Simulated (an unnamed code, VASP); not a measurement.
# AlH3 in two plane-wave programs

One calculation is typed for both programs; each brings its own data sets. How far apart do they land? The cell is taken from a series of runs on this material, whose earlier steps may have relaxed, scaled, displaced or heated it; both programs get it as it stands.

Method: plane waves, with VASP 6.6.1 beside it; PBE0, in the unnamed code.

## 1. Starting point

The structure is trigonal, space group R-3c (No. 167). The conventional cell has a = 4.449 Å, b = 4.449 Å, c = 11.804 Å, α = 90.00°, β = 90.00°, γ = 120.00°. Nearest to Al lie 6 H at 1.73 Å. Nearest to H lie 2 Al at 1.73 Å. Farther neighbours are not listed.

## 2. The unnamed code: single point, PBE0

The unnamed code runs on its default PAW (the set named soft_2) files.

A single point takes one fixed geometry, so differences don't come from the geometry; what else differs is listed under the comparison.

input.yaml reads:

```yaml
crystal:
  lattice:
    - [2.22465, 1.2844022764, 3.9345666667]
    - [-2.22465, 1.2844022764, 3.9345666667]
    - [0.0, -2.5688045527, 3.9345666667]
  atoms:
    - { symbol: Al, position: [0.0, 0.0, 0.0] }
    - { symbol: Al, position: [0.5, 0.5, 0.5] }
    - { symbol: H, position: [0.8887978158, 0.25, 0.6112021842] }
    - { symbol: H, position: [0.25, 0.6112021842, 0.8887978158] }
    - { symbol: H, position: [0.6112021842, 0.8887978158, 0.25] }
    - { symbol: H, position: [0.1112021842, 0.75, 0.3887978158] }
    - { symbol: H, position: [0.75, 0.3887978158, 0.1112021842] }
    - { symbol: H, position: [0.3887978158, 0.1112021842, 0.75] }
kpoints:
  mp_grid: { grid: [4, 4, 4] }
scf:
  occupations: { method: fixed }
hamiltonian:
  xc: pbe0
output:
  efg: { quadrupole_moments_barn: { Al: 0.1466, H: 0.00285783 } }
```

Command:

```
$ dft run input.yaml --threads 4 --pin off --max-ram 8192MiB --backend cpu --events-out ev --progress --plain --runs-dir out
```

Numbers of over 12 decimals in the logs are rounded to 6 here.

Output:

```text
Engine: dft, x86_64-unknown-linux-gnu
Pseudopotentials: kind: paw
Pseudopotential: Al, paw, valence charge 3, recommended cutoff 420 eV (normal), Al.paw
Pseudopotential: H, paw, valence charge 1, recommended cutoff 420 eV (normal), H.paw
Functional definition: PBE0
  parameter a = 0.25
  parameter kappa = 0.804
  parameter beta = 0.066725
  exchange = (1 - a)*pbe_x(kappa = kappa, mu = beta*pi^2/3) + a*exact_x
  correlation = pbe_c(beta = beta)
davidson cushion auto → on  (no smearing: the cushion is to keep the highest requested band from converging to the state above it; pin scf.eigensolver.cushion to override)
Crystal: 8 atoms, lattice volume = 67.454 Å³
Basis set: ecut = 420 eV, 1309 PW (Γ)
Bands: 14, of which v1, the nominal top of the filled ones, is band 6 counted from 1 (5 counted from 0)
Symmetry: 12 space group operations
Space group: R-3c (ITA 167), of the structure as read, at distance tolerance 4.1e-5 Å
k-points: 13 of 64
Non-local potential: Al, projectors of the file, l = 0: 2, l = 1: 2, l = 2: 1
Non-local potential: H, projectors of the file, l = 0: 2, l = 1: 1
PAW form: soft (Blöchl's): semilocal exchange-correlation on the pseudo side does not see the compensation charge
PAW frozen core: Al, regenerated for the run's functional, and the local potential with it (the file was generated under x = pbe(κ = 0.804, μ = 0.219515), c = pbe(β = 0.066725))
PAW one-centre angular grid: Al, 110 points (default); XC on 64 Gauss nodes
PAW one-centre angular grid: H, 110 points (default); XC on 64 Gauss nodes
Initial density: superposition of atomic densities (neutral atoms: chi_scale 0, normalization atom), corrected by the library's trained network
Initial wavefunctions: pseudopotential atomic-orbital guess
Functional: x = pbe(κ = 0.804, μ = 0.219515), c = pbe(β = 0.066725), warm-up for x = 0.75 pbe(κ = 0.804, μ = 0.219515) + 0.25 exact, c = pbe(β = 0.066725)
SCF iter   1: F=—  HF=-1170.250050 eV  |F-HF|=—  |Δ(HF+E_count)|=         —  Δρ=9.39e-4  dr2=6.38e-4  ethr=1.77e-3  ⟨swp⟩=8.2  Hψ=1055  notcnv=0
preconditioner: auto → none  [insulator: Δε(μ)=2.408 eV  Ē_g=11.247 eV  n_scr=14 (ndim 8)  ℏωp=15.7 eV  f_vac=0.000]
SCF iter   2: F=-1170.250853 eV  HF=-1170.250660 eV  |F-HF|=1.93e-4  |Δ(HF+E_count)|=   6.10e-4  Δρ=3.95e-4  dr2=6.97e-5  ethr=5.31e-6  ⟨swp⟩=4.1  Hψ=605  notcnv=0
SCF 1 stopped early in 2 iterations: F = -1170.250853 eV  dr2 = 6.97e-5
  greatest PAW one-centre occupation: 0.383 electrons in one spin orbital (limit 2), on the Al atom at site 0 (counted from 0), in its partial waves of l = 0
Initial density: handed on by an earlier stage of this run
Initial wavefunctions: those handed on with the density
Functional: x = 0.75 pbe(κ = 0.804, μ = 0.219515) + 0.25 exact, c = pbe(β = 0.066725)
Frozen-core exchange: fock
SCF iter   1: F=—  HF=-1171.756936 eV  |F-HF|=—  |Δ(HF+E_count)|=         —  Δρ=2.51e-3  dr2=5.71e-3  ethr=5.80e-6  ⟨swp⟩=6.5  Hψ=927  notcnv=0
preconditioner: auto → none  [insulator: Δε(μ)=4.206 eV  Ē_g=13.592 eV  n_scr=14 (ndim 8)  ℏωp=15.7 eV  f_vac=0.000]
SCF iter   2: F=—  HF=-1171.754227 eV  |F-HF|=—  |Δ(HF+E_count)|=   2.71e-3  Δρ=1.07e-3  dr2=1.61e-3  ethr=5.80e-6  ⟨swp⟩=3.6  Hψ=610  notcnv=0
SCF iter   3: F=—  HF=-1171.759390 eV  |F-HF|=—  |Δ(HF+E_count)|=   5.16e-3  Δρ=4.90e-4  dr2=2.13e-4  ethr=5.62e-6  ⟨swp⟩=3.1  Hψ=500  notcnv=0
iter 4 solved again at ethr=1.90e-8 eV; its pass at ethr=1.28e-6 eV (dr2=2.28e-6 eV) is discarded
SCF iter   4: F=—  HF=-1171.759327 eV  |F-HF|=—  |Δ(HF+E_count)|=   6.26e-5  Δρ=6.09e-5  dr2=1.78e-5  ethr=1.90e-8  ⟨swp⟩=4.0  Hψ=1048  notcnv=0
SCF iter   5: F=-1171.759409 eV  HF=-1171.759410 eV  |F-HF|=1.21e-6  |Δ(HF+E_count)|=   8.35e-5  Δρ=7.22e-5  dr2=3.64e-6  ethr=1.79e-8  ⟨swp⟩=4.1  Hψ=610  notcnv=0
SCF 2 stopped early in 5 iterations: F = -1171.759409 eV  dr2 = 3.64e-6
  greatest PAW one-centre occupation: 0.376 electrons in one spin orbital (limit 2), on the Al atom at site 1 (counted from 0), in its partial waves of l = 0
hybrid outer 1: dexx = +6.456e-3 eV, tail = 8.67e-6 eV
Frozen-core exchange: fock
SCF iter   1: F=—  HF=-1171.759439 eV  |F-HF|=—  |Δ(HF+E_count)|=         —  Δρ=2.74e-5  dr2=3.92e-7  ethr=3.61e-7  ⟨swp⟩=2.0  Hψ=416  notcnv=0
preconditioner: auto → none  [insulator: Δε(μ)=4.206 eV  Ē_g=13.599 eV  n_scr=14 (ndim 8)  ℏωp=15.7 eV  f_vac=0.000]
iter 2 solved again at ethr=1.37e-10 eV; its pass at ethr=3.13e-9 eV (dr2=1.64e-8 eV) is discarded
SCF iter   2: F=-1171.759439 eV  HF=-1171.759439 eV  |F-HF|=2.24e-9  |Δ(HF+E_count)|=   1.18e-7  Δρ=7.12e-6  dr2=2.63e-8  ethr=1.37e-10  ⟨swp⟩=2.8  Hψ=991  notcnv=0
SCF 3 converged in 2 iterations: F = -1171.759439 eV  dr2 = 2.63e-8
hybrid outer 2: dexx = +5.525e-8 eV, tail = 5.44e-8 eV, Δε = 8.58e-4 eV (about 1.36e-4 eV left of the loop's levels)
hybrid SCF converged: 2 outer / 7 inner (+2 warm-up), last move |dexx| = 5.53e-8 eV, tail = 5.44e-8 eV
Stability not checked: this state was not tested for a lower state beside it, because the functional holds exact exchange (a hybrid, or Hartree-Fock), whose exchange loop this test does not read (fock_operator; see scf.lower_state_search)
Free energy (F): -1171.759439 eV
Frozen-core exchange: fock
Harris-Foulkes:  -1171.759439 eV  (|F-HF|=2.24e-9)
Internal energy: -1171.759439 eV  (E = F + TS)
E sigma→0 (E₀):  -1171.759439 eV
Fermi energy:    -0.070080 eV
--- Per-component energies (eV) ---
  E_band       = -41.199166
  E_kinetic    = 132.413324
  E_local      = -89.643217  (includes V_loc(G=0)·N_el)
  E_nonlocal   = 26.970584
  E_hartree    = 23.174391
  E_xc         = -104.156789
  E_vxc        = -100.423675  (∫ρ·V_xc dr)
  E_exx        = -23.512580  (= α·E_x^exact, valence–valence)
  E_paw        = -945.785944  (= ΣΔE_a)
  E_vpaw       = -9.832320  (= ΣTr[D̂ρ^β])
  E_aug_tail   = -0.007525  (compensation charges beyond the density's cutoff)
  E_ewald      = -191.123532
  E_core_change = -0.088150  (= ΣΔE_core)
  E_smearing   = -0.000000  (= −TS)
  E_closure    = -0.000000  (closes the sum)
  Σ components = -1171.759439   (vs F -1171.759439, Δ=0.00e0)
--- PAW observables at the nuclei: V_zz in 10²¹ V/m², potentials from the cell's mean, atoms counted from 1 ---
  atom   1  Al V_zz =    +0.013839   η = 0.0000   by run symmetry: allowed   C_q = +0.0491 MHz
            electrostatic potential = -1222.914722 V   contact ρ = none
  atom   2  Al V_zz =    +0.013839   η = 0.0000   by run symmetry: allowed   C_q = +0.0491 MHz
            electrostatic potential = -1222.914722 V   contact ρ = none
  atom   3  H  V_zz =    +1.227040   η = 0.1714   by run symmetry: allowed   C_q = +0.0848 MHz
            electrostatic potential = -39.052509 V   contact ρ = none
  atom   4  H  V_zz =    +1.227040   η = 0.1714   by run symmetry: allowed   C_q = +0.0848 MHz
            electrostatic potential = -39.052509 V   contact ρ = none
  atom   5  H  V_zz =    +1.227040   η = 0.1714   by run symmetry: allowed   C_q = +0.0848 MHz
            electrostatic potential = -39.052509 V   contact ρ = none
  atom   6  H  V_zz =    +1.227040   η = 0.1714   by run symmetry: allowed   C_q = +0.0848 MHz
            electrostatic potential = -39.052509 V   contact ρ = none
  atom   7  H  V_zz =    +1.227040   η = 0.1714   by run symmetry: allowed   C_q = +0.0848 MHz
            electrostatic potential = -39.052509 V   contact ρ = none
  atom   8  H  V_zz =    +1.227040   η = 0.1714   by run symmetry: allowed   C_q = +0.0848 MHz
            electrostatic potential = -39.052509 V   contact ρ = none
--- Band table (eV; the first three rows and the last of 13) ---
  k-point 0: bands = ["-9.5500", "-2.5253", "-1.8436", "-1.8436", "-0.1294", "-0.1294", "4.1354", "7.8318"]
  k-point 1: bands = ["-8.8720", "-3.9829", "-2.2532", "-1.9737", "-0.8273", "-0.5030", "5.1651", "6.9342"]
  k-point 2: bands = ["-6.9004", "-6.9004", "-1.8348", "-1.8348", "-1.4211", "-1.4211", "5.7938", "5.7938"]
  k-point 12: bands = ["-7.2023", "-7.2023", "-1.3269", "-1.3269", "-1.3269", "-1.3269", "6.7942", "6.7942"]
  guard bands above this table: 6 of the run's 14 bands. The solve was not asked for them (output.publish_guard_bands: true or output.eigenvalues: true publishes all)
```

It took 3 s on 4 threads of AMD EPYC 9R14 (Zen 4), shared host; peak memory 0.79 GiB.

In the SCF lines HF is the Harris–Foulkes energy and dr2 the Hartree energy of the density residual, in eV; the loop may stop once dr2 is under the threshold and the program's other checks hold. Hψ counts applications of the Hamiltonian.

## 3. VASP: single point, PBE0

The same cell, functional and mesh now go to VASP, with its own data sets.

Lines of VASP's logs that name or quote its potential files are left out.

The run reads the wave functions of an earlier VASP run, which isn't shown here.

INCAR reads:

```
SYSTEM = AlH3
PREC = Accurate
ENCUT = 400
EDIFF = 1E-06
NELM = 100
ISMEAR = 0
SIGMA = 0.01
LREAL = .FALSE.
ALGO = Normal
LHFCALC = .TRUE.
AEXX = 0.25
GGA = PE
LASPH = .TRUE.
NBANDS = 14
PRECFOCK = Fast
LORBIT = 11
LWAVE = .FALSE.
LCHARG = .FALSE.
KPAR = 4
ISIF = 2
```

POSCAR reads:

```
AlH3
1.0
    2.2246500000      1.2844022764      3.9345666667
   -2.2246500000      1.2844022764      3.9345666667
    0.0000000000     -2.5688045527      3.9345666667
Al H
2 6
Direct
    0.0000000000      0.0000000000      0.0000000000
    0.5000000000      0.5000000000      0.5000000000
    0.8887978158      0.2500000000      0.6112021842
    0.2500000000      0.6112021842      0.8887978158
    0.6112021842      0.8887978158      0.2500000000
    0.1112021842      0.7500000000      0.3887978158
    0.7500000000      0.3887978158      0.1112021842
    0.3887978158      0.1112021842      0.7500000000
```

KPOINTS reads:

```
Automatic mesh
0
Gamma
4 4 4
0 0 0
```

Potentials, in the order of the species: Al and H (PBE family, release 64).

Command:

```
$ mpirun -np 4 vasp_std
```

Output:

```text
[banner, memory and clock lines left out]
running    4 mpi-ranks, on    1 nodes
 distrk:  each k-point on    1 cores,    4 groups
 distr:  one band on    1 cores,    1 groups

 POSCAR found type information on POSCAR AlH
 POSCAR found :  2 types and       8 ions
 LDA part: xc-table for (Slater+PW92), standard interpolation
 found WAVECAR, reading the header
 POSCAR, INCAR and KPOINTS ok, starting setup
 FFT: planning ... GRIDC
 FFT: planning ... GRID_SOFT
 FFT: planning ... GRID
 reading WAVECAR
 the WAVECAR file was read successfully
 initial charge from wavefunction
 entering main loop
       N       E                     dE             d eps       ncg     rms          rms(c)
DAV:   1    -0.335352500325E+02   -0.33535E+02   -0.89247E-01   504   0.451E+00    0.116E+01
DAV:   2    -0.335433340725E+02   -0.80840E-02   -0.17014E-02   436   0.707E-01    0.778E+00
DAV:   3    -0.335422519253E+02    0.10821E-02   -0.81014E-04   432   0.172E-01    0.472E+00
DAV:   4    -0.335418057752E+02    0.44615E-03   -0.28384E-04   406   0.862E-02    0.281E+00
DAV:   5    -0.335416742611E+02    0.13151E-03   -0.11530E-04   418   0.533E-02    0.167E+00
DAV:   6    -0.335416361919E+02    0.38069E-04   -0.33438E-05   424   0.286E-02    0.989E-01
DAV:   7    -0.335416244979E+02    0.11694E-04   -0.83913E-06   418   0.143E-02    0.583E-01
DAV:   8    -0.335416208160E+02    0.36819E-05   -0.20716E-06   356   0.719E-03    0.343E-01
DAV:   9    -0.335416197190E+02    0.10970E-05   -0.59311E-07   182   0.416E-03    0.203E-01
DAV:  10    -0.335416194614E+02    0.25762E-06   -0.25008E-07   182   0.305E-03
   1 F= -.33541619E+02 E0= -.33541619E+02  d E =-.100793E-37
```

Hardware: 4 MPI ranks of Intel Xeon Platinum 8259CL at 2.50GHz (Skylake/Cascade Lake), shared host.

Parts of OUTCAR (step 3):

```text
ion  position               nearest neighbor table
   1  0.000  0.000  0.000-   4 1.73   7 1.73   6 1.73   3 1.73   5 1.73   8 1.73   2 3.24   2 3.24
                             2 3.24   2 3.24   2 3.24   2 3.24
   2  0.500  0.500  0.500-   3 1.73   6 1.73   4 1.73   7 1.73   5 1.73   8 1.73   1 3.24   1 3.24
                             1 3.24   1 3.24   1 3.24   1 3.24
   3  0.889  0.250  0.611-   2 1.73   1 1.73
   4  0.250  0.611  0.889-   1 1.73   2 1.73
   5  0.611  0.889  0.250-   1 1.73   2 1.73
   6  0.111  0.750  0.389-   2 1.73   1 1.73
   7  0.750  0.389  0.111-   1 1.73   2 1.73
   8  0.389  0.111  0.750-   1 1.73   2 1.73

  LATTYP: Found a trigonal (rhomboedric) cell.
 ALAT       =     4.6988904738
 COS(alpha) =     0.5517061931

 Subroutine GETGRP returns: Found 12 space group operations
 (whereof  6 operations were pure point group operations)

The static configuration has the point symmetry S_6 .
 The point group associated with its full space group is D_3d.

 Found     13 irreducible k-points:

   k-points           NKPTS =     13   k-points in BZ     NKDIM =     64   number of bands    NBANDS=     14

   dimension x,y,z NGX =    32 NGY =   32 NGZ =   32
   dimension x,y,z NGXF=    64 NGYF=   64 NGZF=   64

   ENCUT  =  400.0 eV  29.40 Ry    5.42 a.u.   7.66  7.66  7.66*2*pi/ulx,y,z

   NELECT =      12.0000    total number of electrons

 k-points in reciprocal lattice and weights: Automatic mesh
   0.00000000  0.00000000  0.00000000       0.016
   0.25000000  0.00000000  0.00000000       0.094
   0.50000000  0.00000000  0.00000000       0.047
   0.25000000  0.25000000  0.00000000       0.094
   0.50000000  0.25000000  0.00000000       0.188
  -0.25000000  0.25000000  0.00000000       0.094
   0.50000000  0.50000000  0.00000000       0.047
   0.25000000  0.25000000  0.25000000       0.031
   0.50000000  0.25000000  0.25000000       0.094
  -0.25000000  0.25000000  0.25000000       0.094
   0.50000000  0.50000000  0.25000000       0.094
  -0.25000000  0.50000000  0.25000000       0.094
   0.50000000  0.50000000  0.50000000       0.016

  exchange ACFDT corr.  =         0.00000000  see jH, gK, PRB 81, 115126

 average (electrostatic) potential at core
       1 -73.4165       2 -73.4165       3 -28.9104       4 -28.9104       5 -28.9104
       6 -28.9104       7 -28.9104       8 -28.9104

 E-fermi :  -0.1606

 k-point     1 :       0.0000    0.0000    0.0000
  band No.  band energies     occupation
    ...
      2      -2.7344      2.00000
      3      -2.0521      2.00000
      4      -2.0521      2.00000
      5      -0.3089      2.00000
      6      -0.3089      2.00000
      7       3.9003      0.00000
      8       7.6383      0.00000
      9       7.6383      0.00000
     10       7.6693      0.00000
     11       8.9323      0.00000
    ...

 k-point     2 :       0.2500    0.0000    0.0000
  band No.  band energies     occupation
    ...
      2      -4.1946      2.00000
      3      -2.4585      2.00000
      4      -2.1782      2.00000
      5      -1.0164      2.00000
      6      -0.6904      2.00000
      7       4.9434      0.00000
      8       6.7307      0.00000
      9       7.6042      0.00000
     10       8.1467      0.00000
     11       9.0918      0.00000
    ...

 k-point     3 :       0.5000    0.0000    0.0000
  band No.  band energies     occupation
    ...
      2      -7.1170      2.00000
      3      -2.0331      2.00000
      4      -2.0331      2.00000
      5      -1.6176      2.00000
      6      -1.6176      2.00000
      7       5.5889      0.00000
      8       5.5889      0.00000
      9       9.3801      0.00000
     10       9.3801      0.00000
     11      12.1427      0.00000
    ...

  Total       -1.4638942     -1.4638942     -1.0982456      0.0000000     -0.0000000     -0.0000000
  in kB      -34.7703725    -34.7703725    -26.0854982      0.0000000     -0.0000000     -0.0000000
  external PRESSURE =     -31.8754144 kB  Pullay stress =       0.0000000 kB

  energy-cutoff  :      400.00
  volume of cell :       67.45
      direct lattice vectors                 reciprocal lattice vectors
     2.224650000  1.284402276  3.934566667     0.224754456  0.129762046  0.084719198
    -2.224650000  1.284402276  3.934566667    -0.224754456  0.129762046  0.084719198
     0.000000000 -2.568804553  3.934566667     0.000000000 -0.259524091  0.084719198

 POSITION                                       TOTAL-FORCE (eV/Angst)
 -----------------------------------------------------------------------------------
      0.00000      0.00000      0.00000        -0.000000      0.000000      0.000000
      0.00000      0.00000      5.90185        -0.000000      0.000000      0.000000
      1.42110     -0.10738      6.88549        -0.054147     -0.093785      0.000000
     -0.80355     -1.17702      6.88549        -0.054147      0.093785      0.000000
     -0.61755      1.28440      6.88549         0.108294      0.000000      0.000000
     -1.42110      0.10738      4.91821         0.054147      0.093785      0.000000
      0.80355      1.17702      4.91821         0.054147     -0.093785      0.000000
      0.61755     -1.28440      4.91821        -0.108294      0.000000     -0.000000
 -----------------------------------------------------------------------------------
    total drift:                                0.000000      0.000000      0.000000

  FREE ENERGIE OF THE ION-ELECTRON SYSTEM (eV)
  ---------------------------------------------------
  free  energy   TOTEN  =       -33.5416194614 eV

  energy  without entropy=      -33.5416194614  energy(sigma->0) =      -33.54161946

 total charge
# of ion       s       p       d       tot
------------------------------------------
    1        0.395   0.384   0.000   0.779
    2        0.395   0.384   0.000   0.779
    3        0.598   0.005   0.000   0.603
    4        0.598   0.005   0.000   0.603
    5        0.598   0.005   0.000   0.603
    6        0.598   0.005   0.000   0.603
    7        0.598   0.005   0.000   0.603
    8        0.598   0.005   0.000   0.603
--------------------------------------------------
tot          4.380   0.798   0.000   5.178

[... 3 further parts left out ...]
```

The run ends at a pressure of -3.19 GPa, with forces up to 0.11 eV/Å.

## 4. Comparison

Known differences besides the potentials themselves: exact exchange at q = 0 is treated differently, which shows on coarse meshes; VASP keeps PBE cores, the unnamed code makes them for the functional; fixed occupations in the unnamed code, narrow Gaussian smearing in VASP; the cutoff is 420 eV in the unnamed code and 400 eV in VASP; VASP takes a coarser grid for exact exchange (PRECFOCK = Fast). Total energies have different zeros and are not compared.

Compared:

```csv
quantity,unnamed code,VASP,difference
gap on the k mesh (eV),4.205,4.150,+0.055
```

A gap on the mesh is an upper bound, since the band edges may lie between its points.

## 5. Outcome

| Quantity | Value |
| --- | --- |
| difference in gap on the k mesh (single point, PBE0) | 0.055 eV |

In words: The difference in gap on the k mesh is 0.055 eV (single point, PBE0), within the 0.08 eV picked in this series as the mark of a large difference. How closely two codes agree says nothing of how well the functional describes the real material.

[Lines on the potential files, build, host, timing and source positions are cut from VASP's logs without a mark.]

[Logs are printed without paths, hosts, clocks, repeated set-up lines and the standing remarks that a program may print on its own settings, such as how far it seeks lower states.]

[Hosts, paths, dates, database ids (printed as entryN), source tags and the programs' standing remarks are cut or masked in the printed files.]

[VASP runs that did not converge can be left out without a line of their own.]
